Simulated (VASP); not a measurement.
# RbLaS2: cell size and functional

Which functional gives which lattice for RbLaS2? The starting structure is a measured crystal structure from the Crystallography Open Database. The first relaxation on each setting starts from this cell expanded by 3 % in volume.

Method: Kohn-Sham DFT with plane waves and PAW; PBEsol, LDA, PBE, PBEsol + D3(BJ), r2SCAN and r2SCAN + rVV10, in VASP 6.6.1.

### Step 1. Set-up

The structure is trigonal, space group R-3m (No. 166). The conventional cell has a = 4.296 Å, b = 4.296 Å, c = 22.930 Å, α = 90.00°, β = 90.00°, γ = 120.00°. Nearest to La lie 6 S at 2.92 Å. Nearest to Rb lie 6 S at 3.37 Å. S has 3 La at 2.92 Å and 3 Rb at 3.37 Å nearest. Farther neighbours and most contacts between anions are not listed.

As a file:

```xyz
4
Lattice="2.1480 3.7204 0.0000 -2.1480 3.7204 0.0000 0.0000 -2.4803 7.6433" Properties=species:S:1:pos:R:3 pbc="T T T"
La    0.0000    2.4803    3.8217
Rb    0.0000    0.0000    0.0000
S     0.0000    4.9606    2.2846
S     0.0000    0.0000    5.3587
```

### Step 2. Relaxation with PBEsol

PBEsol restores the gradient expansion of exchange and is tuned for the cells of solids. This run starts from the cell of an earlier relaxation, which isn't shown; the restart sets up the plane waves anew.

File INCAR:

```
SYSTEM = RbLaS2
PREC = Accurate
ENCUT = 450
EDIFF = 1E-06
NELM = 100
ISMEAR = 0
SIGMA = 0.03
LREAL = .FALSE.
ALGO = Normal
GGA = PS
NBANDS = 22
LASPH = .TRUE.
LORBIT = 11
LWAVE = .FALSE.
LCHARG = .FALSE.
KPAR = 8
IBRION = 2
NSW = 50
ISIF = 3
EDIFFG = -0.006
```

File POSCAR:

```
RbLaS2
1.0
    2.1328271515      3.6941649901      0.0000000000
   -2.1328271515      3.6941649901      0.0000000000
    0.0000000000     -2.4627766601      7.5435852227
La Rb S
1 1 2
Direct
    0.5000000000      0.5000000000      0.5000000000
    0.0000000000      0.0000000000      0.0000000000
    0.7669389191      0.7669389191      0.3008167574
    0.2330610809      0.2330610809      0.6991832426
```

File KPOINTS:

```
Automatic mesh
0
Gamma
6 6 6
0 0 0
```

The projector-augmented-wave data sets are La, Rb_sv and S (PBE family, release 64).

Run with:

```console
$ mpirun -np 8 vasp_std
```

The program printed:

```text
[banner, memory and clock lines left out]
running    8 mpi-ranks, on    1 nodes
 distrk:  each k-point on    1 cores,    8 groups
 distr:  one band on    1 cores,    1 groups

 POSCAR found type information on POSCAR LaRbS
 POSCAR found :  3 types and       4 ions
|                                                                             |
|           W    W    AA    RRRRR   N    N  II  N    N   GGGG   !!!           |
|           W    W   A  A   R    R  NN   N  II  NN   N  G    G  !!!           |
|           W    W  A    A  R    R  N N  N  II  N N  N  G       !!!           |
|           W WW W  AAAAAA  RRRRR   N  N N  II  N  N N  G  GGG   !            |
|           WW  WW  A    A  R   R   N   NN  II  N   NN  G    G                |
|           W    W  A    A  R    R  N    N  II  N    N   GGGG   !!!           |
|                                                                             |
|     For optimal performance we recommend to set                             |
|       NCORE = 2 up to number-of-cores-per-socket                            |
|     NCORE specifies how many cores store one orbital (NPAR=cpu/NCORE).      |
|     This setting can greatly improve the performance of VASP for DFT.       |
|     The default, NCORE=1 might be grossly inefficient on modern             |
|     multi-core architectures or massively parallel machines. Do your        |
|     Unfortunately you need to use the default for GW and RPA                |
|     calculations (for HF NCORE is supported but not extensively tested      |
|     yet).                                                                   |
|                                                                             |

|                                                                             |
|               ----> ADVICE to this user running VASP <----                  |
|                                                                             |
|     You enforced a specific xc type in the INCAR file but a different       |
|     [... a line on the potential file left out ...]
|     I HOPE YOU KNOW WHAT YOU ARE DOING!                                     |
|                                                                             |

 LDA part: xc-table for (Slater+PW92), standard interpolation
 POSCAR, INCAR and KPOINTS ok, starting setup
 FFT: planning ... GRIDC
 FFT: planning ... GRID_SOFT
 FFT: planning ... GRID
 WAVECAR not read
 entering main loop
       N       E                     dE             d eps       ncg     rms          rms(c)
DAV:   1     0.298926136268E+03    0.29893E+03   -0.11618E+04  1408   0.152E+03
DAV:   2     0.345759307752E+02   -0.26435E+03   -0.24275E+03  1890   0.281E+02
DAV:   3    -0.203908137032E+02   -0.54967E+02   -0.52141E+02  2190   0.156E+02
DAV:   4    -0.235975579623E+02   -0.32067E+01   -0.31909E+01  2404   0.331E+01
DAV:   5    -0.237689106224E+02   -0.17135E+00   -0.17119E+00  2100   0.706E+00    0.627E+00
DAV:   6    -0.228612003399E+02    0.90771E+00   -0.27802E+00  2156   0.730E+00    0.457E+00
DAV:   7    -0.227291202011E+02    0.13208E+00   -0.64041E-01  2264   0.396E+00    0.235E+00
DAV:   8    -0.227282393958E+02    0.88081E-03   -0.12082E-01  2416   0.265E+00    0.560E-01
DAV:   9    -0.227298106742E+02   -0.15713E-02   -0.18947E-02  2306   0.962E-01    0.297E-01
DAV:  10    -0.227306949006E+02   -0.88423E-03   -0.45532E-03  2136   0.383E-01    0.948E-02
DAV:  11    -0.227308867754E+02   -0.19187E-03   -0.74460E-04  2564   0.199E-01    0.722E-02
DAV:  12    -0.227309654517E+02   -0.78676E-04   -0.96131E-05  2448   0.556E-02    0.333E-02
DAV:  13    -0.227310205008E+02   -0.55049E-04   -0.22091E-04  1944   0.835E-02    0.116E-02
DAV:  14    -0.227310257677E+02   -0.52669E-05   -0.44850E-05  2796   0.367E-02    0.116E-02
DAV:  15    -0.227310265503E+02   -0.78266E-06   -0.18182E-06  1774   0.752E-03
   1 F= -.22731027E+02 E0= -.22731027E+02  d E =-.227310E+02
 curvature:   0.00 expect dE= 0.000E+00 dE for cont linesearch  0.000E+00
 trial: gam= 0.00000 g(F)=  0.244E-05 g(S)=  0.815E-06 ort = 0.000E+00 (trialstep = 0.100E+01)
 search vector abs. value=  0.325E-05
 reached required accuracy - stopping structural energy minimisation
```

Elapsed: 36 s, on 8 MPI ranks of AMD EPYC 7R43, shared host; peak memory 2 GiB; 3.8 min of CPU time.

The logs omit lines about the potential files and the build; timing stands in the text.

From OUTCAR (step 2):

```text
ion  position               nearest neighbor table
   1  0.500  0.500  0.500-   3 2.88   4 2.88   4 2.88   4 2.88   3 2.88   3 2.88   2 4.50   2 4.50
                             2 4.50   2 4.50   2 4.50   2 4.50
   2  0.000  0.000  0.000-   3 3.35   3 3.35   4 3.35   4 3.35   3 3.35   4 3.35   1 4.50   1 4.50
                             1 4.50   1 4.50   1 4.50   1 4.50
   3  0.767  0.767  0.301-   1 2.88   1 2.88   1 2.88   2 3.35   2 3.35   2 3.35
   4  0.233  0.233  0.699-   1 2.88   1 2.88   1 2.88   2 3.35   2 3.35   2 3.35

  LATTYP: Found a trigonal (rhomboedric) cell.
 ALAT       =     7.9354235482
 COS(alpha) =     0.8555222088

 Subroutine GETGRP returns: Found 12 space group operations
 (whereof 12 operations were pure point group operations)

The static configuration has the point symmetry D_3d.

 Found     32 irreducible k-points:

   k-points           NKPTS =     32   k-points in BZ     NKDIM =     32   number of bands    NBANDS=     22

   dimension x,y,z NGX =    30 NGY =   30 NGZ =   56
   dimension x,y,z NGXF=    60 NGYF=   60 NGZF=  112

   ENCUT  =  450.0 eV  33.07 Ry    5.75 a.u.   7.38  7.38 13.73*2*pi/ulx,y,z

   NELECT =      32.0000    total number of electrons

 k-points in reciprocal lattice and weights: Automatic mesh
   0.00000000  0.00000000  0.00000000       0.005
   0.16666667  0.00000000  0.00000000       0.028
   0.33333333  0.00000000 -0.00000000       0.028
   0.50000000  0.00000000 -0.00000000       0.014
   0.16666667  0.16666667  0.00000000       0.028
   0.33333333  0.16666667 -0.00000000       0.056
   0.50000000  0.16666667 -0.00000000       0.056
  -0.33333333  0.16666667  0.00000000       0.056
  -0.16666667  0.16666667  0.00000000       0.028
[...]
0.33333333  0.16666667  0.33333333       0.028
   0.00000000  0.00000000  0.50000000       0.005

 average (electrostatic) potential at core
       1 -99.5253       2 -34.8914       3 -86.6817       4 -86.6817

 E-fermi :   2.7175

 k-point     1 :       0.0000    0.0000    0.0000
  band No.  band energies     occupation
    ...
     12       1.0721      2.00000
     13       1.0721      2.00000
     14       2.3508      2.00000
     15       2.5463      2.00000
     16       2.5463      2.00000
     17       6.2837      0.00000
     18       6.2837      0.00000
     19       6.3469      0.00000
     20       6.3948      0.00000
     21       6.6417      0.00000
    ...

 k-point     2 :       0.1667    0.0000    0.0000
  band No.  band energies     occupation
    ...
     12       1.1036      2.00000
     13       1.1973      2.00000
     14       1.8805      2.00000
     15       2.3905      2.00000
     16       2.4111      2.00000
     17       5.8840      0.00000
     18       6.4050      0.00000
     19       6.5470      0.00000
     20       6.6412      0.00000
     21       6.6460      0.00000
    ...

 k-point     3 :       0.3333    0.0000   -0.0000
  band No.  band energies     occupation
    ...
     12       1.0690      2.00000
     13       1.3700      2.00000
     14       1.6233      2.00000
     15       2.2245      2.00000
     16       2.2936      2.00000
     17       5.6624      0.00000
     18       6.4133      0.00000
     19       6.4555      0.00000
     20       6.5287      0.00000
     21       6.6026      0.00000
    ...

  Total       -0.0037467     -0.0037467     -0.0062871      0.0000000      0.0000000     -0.0000000
  in kB       -0.0504983     -0.0504983     -0.0847384      0.0000000      0.0000000     -0.0000000
  external PRESSURE =      -0.0619117 kB  Pullay stress =       0.0000000 kB

  energy-cutoff  :      450.00
  volume of cell :      118.87
      direct lattice vectors                 reciprocal lattice vectors
     2.132827151  3.694164990  0.000000000     0.234430624  0.135348584  0.044187654
    -2.132827151  3.694164990  0.000000000    -0.234430624  0.135348584  0.044187654
     0.000000000 -2.462776660  7.543585223     0.000000000  0.000000000  0.132562962

 POSITION                                       TOTAL-FORCE (eV/Angst)
 -----------------------------------------------------------------------------------
      0.00000      2.46278      3.77179         0.000000      0.000000     -0.000000
      0.00000      0.00000      0.00000        -0.000000      0.000000     -0.000000
      0.00000      4.92555      2.26924        -0.000000     -0.000000      0.005028
      0.00000      0.00000      5.27435        -0.000000      0.000000     -0.005028
 -----------------------------------------------------------------------------------
    total drift:                                0.000000      0.000000      0.000000

  FREE ENERGIE OF THE ION-ELECTRON SYSTEM (eV)
  ---------------------------------------------------
  free  energy   TOTEN  =       -22.7310265503 eV

  energy  without entropy=      -22.7310265503  energy(sigma->0) =      -22.73102655

 reached required accuracy - stopping structural energy minimisation

 total charge
# of ion       s       p       d       f       tot
--------------------------------------------------
    1        2.034   5.662   0.611   0.183   8.491
    2        1.941   5.349   0.033   0.000   7.323
    3        1.321   2.420   0.000   0.000   3.740
    4        1.321   2.420   0.000   0.000   3.740
--------------------------------------------------
tot          6.617  15.851   0.644   0.183  23.295

[... 3 further parts left out ...]
```

CONTCAR:

```
RbLaS2
   1.00000000000000
     2.1328271514999999    3.6941649901000000    0.0000000000000000
    -2.1328271514999999    3.6941649901000000    0.0000000000000000
     0.0000000000000000   -2.4627766600999998    7.5435852227000000
  La              Rb              S
     1     1     2
Direct
     0.5000000000000000    0.5000000000000000    0.5000000000000000
     0.0000000000000000    0.0000000000000000    0.0000000000000000
     0.7669389190999993    0.7669389190999993    0.3008167573999998
     0.2330610809000007    0.2330610809000007    0.6991832426000002
```

The PAW data sets were made with PBE, which is usual practice but a small mismatch for other functionals. The run keeps the 12 symmetry operations of its start, so it cannot find a distortion of lower symmetry.

With PBEsol the relaxed cell holds 29.718 Å³ an atom, -2.69 % against the measured cell, with a = 4.266 Å and c = 22.631 Å.

### Step 3. Relaxation with LDA

LDA, the lowest rung, knows the local density alone. This run starts from the cell of an earlier relaxation, which isn't shown; the restart sets up the plane waves anew.

INCAR: that of step 2 with these lines changed.

```diff
@@ -9,3 +9,3 @@
 ALGO = Normal
-GGA = PS
+GGA = CA
 NBANDS = 22
```

File POSCAR:

```
RbLaS2
1.0
    2.1142742582      3.6620304364      0.0000000000
   -2.1142742582      3.6620304364      0.0000000000
    0.0000000000     -2.4413536242      7.4185500126
La Rb S
1 1 2
Direct
    0.5000000000      0.5000000000      0.5000000000
    0.0000000000      0.0000000000      0.0000000000
    0.7661908666      0.7661908666      0.2985725999
    0.2338091334      0.2338091334      0.7014274001
```

KPOINTS is that of step 2.

The projector-augmented-wave data sets are La, Rb_sv and S (LDA family, release 64).

Run with:

```console
$ mpirun -np 8 vasp_std
```

The program printed:

```text
[banner, memory and clock lines left out]
running    8 mpi-ranks, on    1 nodes
[...]
[... a notice as in an earlier step ...]

 LDA part: xc-table for (Slater(with rela. corr.)+CA(PZ))
 , standard interpolation
 POSCAR, INCAR and KPOINTS ok, starting setup
[...]
entering main loop
       N       E                     dE             d eps       ncg     rms          rms(c)
DAV:   1     0.292768880704E+03    0.29277E+03   -0.11781E+04  1414   0.158E+03
DAV:   2     0.313881387392E+02   -0.26138E+03   -0.24166E+03  1850   0.287E+02
DAV:   3    -0.216197832329E+02   -0.53008E+02   -0.49941E+02  2164   0.158E+02
DAV:   4    -0.246621863355E+02   -0.30424E+01   -0.30303E+01  2320   0.322E+01
[...]
DAV:  13    -0.237006537083E+02    0.69738E-05   -0.50166E-05  1922   0.381E-02    0.846E-03
DAV:  14    -0.237006544534E+02   -0.74503E-06   -0.14688E-05  2090   0.198E-02    0.899E-03
DAV:  15    -0.237006543903E+02    0.63068E-07   -0.76479E-07  1220   0.761E-03
   1 F= -.23700654E+02 E0= -.23700654E+02  d E =-.237007E+02
[...]
reached required accuracy - stopping structural energy minimisation
```

Run time: 28 s. Hardware: 8 MPI ranks; peak memory 1.7 GiB; 2.9 min of CPU time.

From OUTCAR (step 3):

```text
  Total        0.0060418      0.0060418     -0.0033539      0.0000000     -0.0000000      0.0000000
  in kB        0.0842645      0.0842645     -0.0467761      0.0000000     -0.0000000      0.0000000
  external PRESSURE =       0.0405843 kB  Pullay stress =       0.0000000 kB

 POSITION                                       TOTAL-FORCE (eV/Angst)
 -----------------------------------------------------------------------------------
      0.00000      2.44135      3.70928         0.000000     -0.000000      0.000000
      0.00000      0.00000      0.00000         0.000000      0.000000      0.000000
      0.00000      4.88271      2.21498         0.000000     -0.000000     -0.000661
      0.00000      0.00000      5.20357         0.000000      0.000000      0.000661
 -----------------------------------------------------------------------------------
    total drift:                                0.000000     -0.000000     -0.000000

  FREE ENERGIE OF THE ION-ELECTRON SYSTEM (eV)
  ---------------------------------------------------
  free  energy   TOTEN  =       -23.7006543903 eV

  energy  without entropy=      -23.7006543903  energy(sigma->0) =      -23.70065439

[... 2 parts as in an earlier step ...]

[... 2 further parts left out ...]
[key lines of the parts left out:]
E-fermi :   2.8456
```

With LDA the relaxed cell holds 28.719 Å³ an atom, -5.96 % against the measured cell, with a = 4.229 Å and c = 22.256 Å. That is -3.36 % from PBEsol.

### Step 4. Relaxation with PBE

PBE, the usual starting point, adds the gradient of the density.

INCAR: that of step 3 with these lines changed.

```diff
@@ -9,3 +9,3 @@
 ALGO = Normal
-GGA = CA
+GGA = PE
 NBANDS = 22
```

File POSCAR:

```
RbLaS2
1.0
    2.1692687099      3.7572836208      0.0000000000
   -2.1692687099      3.7572836208      0.0000000000
    0.0000000000     -2.5048557472      7.7190148229
La Rb S
1 1 2
Direct
    0.5000000000      0.5000000000      0.5000000000
    0.0000000000      0.0000000000      0.0000000000
    0.7663000000      0.7663000000      0.2989000000
    0.2337000000      0.2337000000      0.7011000000
```

KPOINTS is that of step 3.

Potentials, in the order of the species: La, Rb_sv and S (PBE family, release 64).

Run with:

```console
$ mpirun -np 8 vasp_std
```

The program printed:

```text
[banner, memory and clock lines left out]
running    8 mpi-ranks, on    1 nodes
[...]
[... a notice as in an earlier step ...]

 LDA part: xc-table for (Slater+PW92), standard interpolation
 POSCAR, INCAR and KPOINTS ok, starting setup
[...]
entering main loop
       N       E                     dE             d eps       ncg     rms          rms(c)
DAV:   1     0.300762732533E+03    0.30076E+03   -0.11654E+04  1408   0.149E+03
DAV:   2     0.337619322813E+02   -0.26700E+03   -0.24748E+03  1950   0.281E+02
DAV:   3    -0.196888219290E+02   -0.53451E+02   -0.51165E+02  2104   0.159E+02
DAV:   4    -0.225781284441E+02   -0.28893E+01   -0.28796E+01  2332   0.311E+01
[...]
DAV:  13    -0.216676104151E+02   -0.20126E-04   -0.60551E-05  1976   0.436E-02    0.140E-02
DAV:  14    -0.216676120714E+02   -0.16562E-05   -0.75466E-06  2112   0.177E-02    0.459E-03
DAV:  15    -0.216676130658E+02   -0.99440E-06   -0.16978E-06  1528   0.841E-03
   1 F= -.21667613E+02 E0= -.21667613E+02  d E =-.216676E+02
[... from here on, the cycles between the ionic steps are left out ...]
   2 F= -.21675074E+02 E0= -.21675074E+02  d E =-.746071E-02
   3 F= -.21675569E+02 E0= -.21675569E+02  d E =-.795568E-02
   4 F= -.21676561E+02 E0= -.21676561E+02  d E =-.992110E-03
   5 F= -.21677672E+02 E0= -.21677672E+02  d E =-.210358E-02
   6 F= -.21677673E+02 E0= -.21677673E+02  d E =-.210420E-02
   7 F= -.21677668E+02 E0= -.21677668E+02  d E =-.209942E-02
   8 F= -.21677713E+02 E0= -.21677713E+02  d E =-.452485E-04
   9 F= -.21677718E+02 E0= -.21677718E+02  d E =-.495585E-04
  10 F= -.21677718E+02 E0= -.21677718E+02  d E =-.117640E-06
  11 F= -.21677726E+02 E0= -.21677726E+02  d E =-.812302E-05
[...]
reached required accuracy - stopping structural energy minimisation
```

Wall time 2.9 min (8 MPI ranks); peak memory 2.3 GiB; 19 min of CPU time.

From OUTCAR (step 4):

```text
  Total        0.0008402      0.0008402     -0.0027498      0.0000000      0.0000000      0.0000000
  in kB        0.0108154      0.0108154     -0.0353968      0.0000000      0.0000000      0.0000000
  external PRESSURE =      -0.0045887 kB  Pullay stress =       0.0000000 kB

 POSITION                                       TOTAL-FORCE (eV/Angst)
 -----------------------------------------------------------------------------------
     -0.00000      2.49704      3.84159         0.000000     -0.000000      0.000000
     -0.00000     -0.00000      0.00000        -0.000000     -0.000000      0.000000
     -0.00000      4.99407      2.32548         0.000000      0.000000     -0.004010
     -0.00000      0.00000      5.35769        -0.000000     -0.000000      0.004010
 -----------------------------------------------------------------------------------
    total drift:                               -0.000000     -0.000000      0.000000

  FREE ENERGIE OF THE ION-ELECTRON SYSTEM (eV)
  ---------------------------------------------------
  free  energy   TOTEN  =       -21.6777258402 eV

  energy  without entropy=      -21.6777258402  energy(sigma->0) =      -21.67772584

[... 2 parts as in an earlier step ...]

[... 2 further parts left out ...]
[key lines of the parts left out:]
E-fermi :   2.5326
```

Logs of long relaxations may skip ionic steps without a mark.

With PBE the relaxed cell holds 31.116 Å³ an atom, +1.88 % against the measured cell, with a = 4.325 Å and c = 23.050 Å. That is +4.70 % from PBEsol.

(Continued in part 2 of 2.)

[Lines on the potential files, build, host, timing and source positions are cut from VASP's logs without a mark.]

[Logs are printed without paths, hosts, clocks, repeated set-up lines and the standing remarks that a program may print on its own settings, such as how far it seeks lower states.]

[Hosts, paths, dates, database ids (printed as entryN), source tags and the programs' standing remarks are cut or masked in the printed files.]
